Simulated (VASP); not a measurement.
# VS2: X-ray absorption with a core hole

Aim: an X-ray absorption edge of VS2 by the supercell core-hole method. The cell has space group P-3m1, a computed entry that need not be the common form of this compound. The start is a computed cell from the Materials Project.

Method: LDA, spin-polarised from an antiferromagnetic start; plane waves and PAW (S, V_sv, S), in the first sound run; inputs show where later runs differ, in VASP 6.6.1.

This is a report of a sequence of runs, with most program output left out.

## Step 1: Starting point

It takes space group P-3m1 (No. 164, trigonal). The conventional cell has a = 3.270 Å, b = 3.270 Å, c = 5.933 Å, α = 90.00°, β = 90.00°, γ = 120.00°. S has 3 V at 2.36 Å nearest. Nearest to V lie 6 S at 2.36 Å. Farther neighbours and most contacts between anions are not listed.

## Step 2: Supercell without a hole

The cell without a hole gives, with ICORELEVEL = 1, the Kohn-Sham core levels of the initial state. It is a supercell, which puts a hole 6.5 Å from its nearest image.

Contents of INCAR:

```
SYSTEM = VS2
PREC = Accurate
ENCUT = 400
EDIFF = 1E-05
NELM = 100
ISMEAR = 0
SIGMA = 0.05
LREAL = .FALSE.
ALGO = Normal
GGA = CA
NBANDS = 68
ISPIN = 2
MAGMOM = 0 2 2 -2 -2 0 0 0 0 0 0 0
LASPH = .TRUE.
LMAXMIX = 4
LWAVE = .FALSE.
LCHARG = .FALSE.
KPAR = 4
NCORE = 2
ICORELEVEL = 1
```

Contents of POSCAR:

```
VS2
1.0
    3.2696652274      5.6632262978      0.0000000000
    6.5393304550      0.0000000000      0.0000000000
   -3.2696652275      0.0000000000     -5.9330717700
S V S
1 4 7
Direct
    0.3333333334      0.7136449983      0.7606233300
    0.0000000000      0.0000000000      0.0000000000
    0.5000000000      0.0000000000      0.0000000000
    0.5000000000      0.5000000000      0.0000000000
    0.0000000000      0.5000000000      0.0000000000
    0.8333333334      0.7136449983      0.7606233300
    0.8333333334      0.2136449983      0.7606233300
    0.3333333334      0.2136449983      0.7606233300
    0.1666666667      0.7863550017      0.2393766700
    0.6666666666      0.7863550017      0.2393766700
    0.6666666666      0.2863550017      0.2393766700
    0.1666666667      0.2863550017      0.2393766700
```

Contents of KPOINTS:

```
Automatic mesh
0
Gamma
4 4 3
0 0 0
```

PAW data sets: S, V_sv and S (PBE family, release 64).

Started as:

```sh
> mpirun -np 8 vasp_std
```

Wall time 68 s (8 MPI ranks of AMD EPYC 9R45, shared host); peak memory 2.5 GiB.

The magnetic state follows from one typed start and may not be the lowest. The k-mesh is coarse for a metal. These are scalar-relativistic Kohn-Sham levels of the ground state, with no core hole, so they are not binding energies. The PAW data sets were made with PBE, though LDA sets exist; this is a small mismatch.

Numbers from this step:

```yaml
free_energy_toten: -88.1976 eV
energy_at_zero_smearing: -88.1875 eV
fermi_energy: 5.444 eV
pressure: -8.842 GPa
moment_of_the_cell_from_the_last_line_of_the_log: 0.0152 μB
```

The two shallowest core shells; atoms whose shallowest level rounds to another's at 0.01 eV are left out. Core levels, by row:

| atom | shell | level below the Fermi level (eV) |
| --- | --- | --- |
| S1 | 2s | 205.5 |
| S1 | 2p | 150.2 |
| V2 | 2s | 597.9 |
| V2 | 2p | 498.4 |

## Step 3: K edge, Wyckoff site S d, full hole, excited electron kept

This step: supercell core-hole method, LDA, full hole, excited electron kept, spin-polarised from an antiferromagnetic start; plane waves and PAW (S, V_sv, S) (VASP 6.6.1).

One core electron of the first atom, a species of its own in POSCAR, is moved to the lowest empty state, so the cell stays neutral. NBANDS covers the range above the edge.

Contents of INCAR:

```
SYSTEM = VS2
PREC = Accurate
ENCUT = 400
EDIFF = 1E-06
NELM = 100
ISMEAR = 0
SIGMA = 0.05
LREAL = .FALSE.
ALGO = Normal
GGA = CA
NBANDS = 176
ISPIN = 2
MAGMOM = 0 2 2 -2 -2 0 0 0 0 0 0 0
LASPH = .TRUE.
LMAXMIX = 4
LWAVE = .FALSE.
LCHARG = .FALSE.
KPAR = 4
ICORELEVEL = 2
CLNT = 1
CLN = 1
CLL = 0
CLZ = 1
CH_LSPEC = .TRUE.
CH_NEDOS = 1500
CH_SIGMA = 1
```

POSCAR is that of step 2.

KPOINTS is that of step 2.

Started as:

```sh
> mpirun -np 8 vasp_std
```

It took 5.4 min on 8 MPI ranks; peak memory 4.2 GiB.

Numbers from this step:

| Quantity | Value |
| --- | --- |
| free energy (TOTEN) | -77.2557 eV |
| energy at zero smearing | -77.2520 eV |
| Fermi energy | 5.435 eV |
| pressure | -7.768 GPa |
| moment of the cell, from the last line of the log | -1.632 μB |

Smoothed further by a Gaussian, to a width of roughly 2 to 2.4 eV in all; heights scale with one over the cell volume; the energy axis is the program's own, and the fall at its high end is where NBANDS ends. The imaginary dielectric function times 10^5 by photon energy; read off at these points:

| photon energy (eV) | xx | yy | zz |
| --- | --- | --- | --- |
| 2407.0 | 1.6e-5 | 1.6e-5 | 9.3e-6 |
| 2408.0 | 6.7e-4 | 6.6e-4 | 3.7e-4 |
| 2409.0 | 0.0123 | 0.0121 | 0.00654 |
| 2410.0 | 0.0952 | 0.0942 | 0.0510 |
| 2411.0 | 0.321 | 0.318 | 0.183 |
| 2412.0 | 0.525 | 0.522 | 0.343 |
| 2413.0 | 0.588 | 0.589 | 0.467 |
| 2413.8 | 0.558 | 0.561 | 0.511 |
| 2414.0 | 0.528 | 0.530 | 0.500 |
| 2415.0 | 0.273 | 0.273 | 0.311 |
| 2416.0 | 0.0826 | 0.0828 | 0.134 |
| 2417.0 | 0.0909 | 0.0911 | 0.190 |
| 2418.0 | 0.229 | 0.225 | 0.400 |
| 2419.0 | 0.428 | 0.425 | 0.592 |
| 2420.0 | 0.584 | 0.587 | 0.651 |
| 2421.0 | 0.635 | 0.638 | 0.615 |
| 2421.2 | 0.636 | 0.639 | 0.604 |
| 2422.0 | 0.624 | 0.627 | 0.558 |
| 2423.0 | 0.584 | 0.586 | 0.485 |
| 2424.0 | 0.518 | 0.513 | 0.383 |
| 2425.0 | 0.435 | 0.431 | 0.310 |
| 2426.0 | 0.367 | 0.365 | 0.306 |
| 2427.0 | 0.324 | 0.321 | 0.343 |
| 2428.0 | 0.307 | 0.313 | 0.376 |
| 2429.0 | 0.338 | 0.337 | 0.399 |
| 2430.0 | 0.366 | 0.368 | 0.392 |
| 2431.0 | 0.382 | 0.390 | 0.393 |
| 2432.0 | 0.408 | 0.404 | 0.426 |
| 2433.0 | 0.440 | 0.435 | 0.423 |
| 2434.0 | 0.461 | 0.463 | 0.393 |
| 2435.0 | 0.439 | 0.437 | 0.371 |
| 2436.0 | 0.383 | 0.382 | 0.343 |
| 2437.0 | 0.324 | 0.328 | 0.321 |
| 2438.0 | 0.309 | 0.308 | 0.313 |
| 2439.0 | 0.328 | 0.324 | 0.304 |
| 2440.0 | 0.339 | 0.338 | 0.281 |
| 2441.0 | 0.302 | 0.309 | 0.252 |
| 2442.0 | 0.199 | 0.208 | 0.200 |
| 2443.0 | 0.0879 | 0.0929 | 0.108 |
| 2444.0 | 0.0229 | 0.0244 | 0.0322 |
| 2445.0 | 0.00302 | 0.00323 | 0.00461 |
| 2446.0 | 1.8e-4 | 2.0e-4 | 2.9e-4 |
| 2447.0 | 4.5e-6 | 5.3e-6 | 8.3e-6 |

The smoothed xx curve reaches a tenth of its top at about 2410 eV.

## Step 4: K edge, Wyckoff site S d, no hole

This step: supercell core-hole method, LDA, no hole, spin-polarised from an antiferromagnetic start; plane waves and PAW (S, V_sv, S) (VASP 6.6.1).

With CLZ = 0 the final states feel no hole, which shows what the hole does. NBANDS covers the range above the edge.

Changes to INCAR since step 3:

```diff
@@ -22,3 +22,3 @@
 CLL = 0
-CLZ = 1
+CLZ = 0
 CH_LSPEC = .TRUE.
```

POSCAR is that of step 3.

KPOINTS is that of step 3.

Started as:

```sh
> mpirun -np 8 vasp_std
```

It took 4 min on 8 MPI ranks; peak memory 4.2 GiB.

Numbers from this step:

| Property | Result |
| --- | --- |
| free energy (TOTEN) | -88.1976 eV |
| energy at zero smearing | -88.1875 eV |
| Fermi energy | 5.445 eV |
| pressure | -8.824 GPa |
| moment of the cell, from the last line of the log | 0 μB |

Smoothed further by a Gaussian, to a width of roughly 2 to 2.4 eV in all; heights scale with one over the cell volume; the energy axis is the program's own, and the fall at its high end is where NBANDS ends. The imaginary dielectric function times 10^5 by photon energy; read off at these points:

| photon energy (eV) | xx | yy | zz |
| --- | --- | --- | --- |
| 2407.0 | 1.2e-5 | 1.1e-5 | 1.2e-5 |
| 2408.0 | 4.6e-4 | 4.6e-4 | 4.4e-4 |
| 2409.0 | 0.00968 | 0.00965 | 0.00814 |
| 2410.0 | 0.0859 | 0.0858 | 0.0629 |
| 2411.0 | 0.334 | 0.333 | 0.219 |
| 2412.0 | 0.626 | 0.626 | 0.386 |
| 2413.0 | 0.757 | 0.757 | 0.473 |
| 2413.7 | 0.801 | 0.801 | 0.541 |
| 2414.0 | 0.790 | 0.790 | 0.561 |
| 2414.2 | 0.768 | 0.767 | 0.565 |
| 2415.0 | 0.528 | 0.528 | 0.457 |
| 2416.0 | 0.172 | 0.172 | 0.199 |
| 2417.0 | 0.0615 | 0.0618 | 0.129 |
| 2418.0 | 0.125 | 0.124 | 0.250 |
| 2419.0 | 0.256 | 0.256 | 0.419 |
| 2420.0 | 0.397 | 0.398 | 0.552 |
| 2421.0 | 0.517 | 0.517 | 0.609 |
| 2421.5 | 0.566 | 0.565 | 0.614 |
| 2422.0 | 0.604 | 0.603 | 0.608 |
| 2423.0 | 0.630 | 0.632 | 0.558 |
| 2424.0 | 0.578 | 0.575 | 0.457 |
| 2425.0 | 0.481 | 0.480 | 0.366 |
| 2426.0 | 0.407 | 0.411 | 0.323 |
| 2427.0 | 0.347 | 0.346 | 0.325 |
| 2428.0 | 0.301 | 0.301 | 0.353 |
| 2429.0 | 0.312 | 0.311 | 0.394 |
| 2430.0 | 0.354 | 0.352 | 0.402 |
| 2431.0 | 0.390 | 0.396 | 0.384 |
| 2432.0 | 0.425 | 0.426 | 0.404 |
| 2433.0 | 0.446 | 0.440 | 0.415 |
| 2434.0 | 0.460 | 0.461 | 0.404 |
| 2434.4 | 0.462 | 0.465 | 0.402 |
| 2435.0 | 0.456 | 0.458 | 0.400 |
| 2436.0 | 0.412 | 0.411 | 0.379 |
| 2437.0 | 0.335 | 0.339 | 0.344 |
| 2438.0 | 0.293 | 0.294 | 0.322 |
| 2439.0 | 0.313 | 0.305 | 0.311 |
| 2440.0 | 0.347 | 0.343 | 0.290 |
| 2441.0 | 0.340 | 0.343 | 0.250 |
| 2442.0 | 0.238 | 0.242 | 0.182 |
| 2443.0 | 0.106 | 0.107 | 0.0921 |
| 2444.0 | 0.0270 | 0.0278 | 0.0264 |
| 2445.0 | 0.00338 | 0.00370 | 0.00364 |
| 2446.0 | 1.9e-4 | 2.3e-4 | 2.2e-4 |
| 2447.0 | 4.8e-6 | 6.5e-6 | 6.5e-6 |

The smoothed xx curve reaches a tenth of its top at about 2410 eV.

## Step 5: Summary

This step: supercell core-hole method, LDA; plane waves and PAW (VASP 6.6.1).

This step runs nothing: it gathers the runs above.

Core-hole runs:

| site | hole | cost (core minutes) |
| --- | --- | --- |
| S d | full hole, excited electron kept | 43.35 |
| S d | no hole | 31.61 |

## Step 6: Summary of results

| Quantity | Value |
| --- | --- |
| K edge of S d, full hole, excited electron kept | xx reaches a tenth of its top at 2409.8 eV on the program's axis; share within the next 5 eV of the next 20 eV: 27 % |
| K edge of S d, no hole | xx reaches a tenth of its top at 2410.0 eV on the program's axis; share within the next 5 eV of the next 20 eV: 34 % |

**Reading.** The S K edge, for light polarised along x, reaches a tenth of its top at 2409.8 eV on the program's axis. That mark passes over any weaker pre-edge, and only dipole transitions enter. With the full hole, excited electron kept the cell's moment goes from 0.0 to -1.6 μB, so that run has left the magnetic state of the cell without a hole, and differences of the spectra hold that change too. The electron from the core stays in the cell and fills some of the lowest empty states. Whether the program still counts those as final states wasn't checked, so features at and just under the onset are in doubt. Share of the first 20 eV of absorption, for light polarised along x, that lies within 5 eV of each run's own onset: 34 % with no hole and 27 % with full hole, excited electron kept. One site of the element was run (Wyckoff letter d). With 12 atoms and a 4×4×3 mesh the peak shapes still carry the imprint of the mesh, and the holes are close enough to feel one another. The fall at the high end is where NBANDS ends. The other core electrons stay frozen, so neither the program's energy axis nor the change of TOTEN is an excitation energy; spectra are aligned at the onset when set beside measurement. The given cell is kept, although it stands at -8.8 GPa at LDA and ENCUT = 400 eV, which holds the mismatch of the given cell with this functional, any error of the entry itself and any basis-set error. The atoms weren't relaxed and carry forces of up to 0.19 eV/Å at LDA in the cell without a hole, so the numbers belong to the given coordinates, and a relaxation would change them. All of it rests on one antiferromagnetic start, which may not be the order of the real compound. Not tabulated here, as repeats of values shown or as unfit to read for their mesh, reference level or band range: core levels (K edge).

[Lines on the potential files, build, host, timing and source positions are cut from VASP's logs without a mark.]

[Logs are printed without paths, hosts, clocks, repeated set-up lines and the standing remarks that a program may print on its own settings, such as how far it seeks lower states.]

[Hosts, paths, dates, database ids (printed as entryN), source tags and the programs' standing remarks are cut or masked in the printed files.]
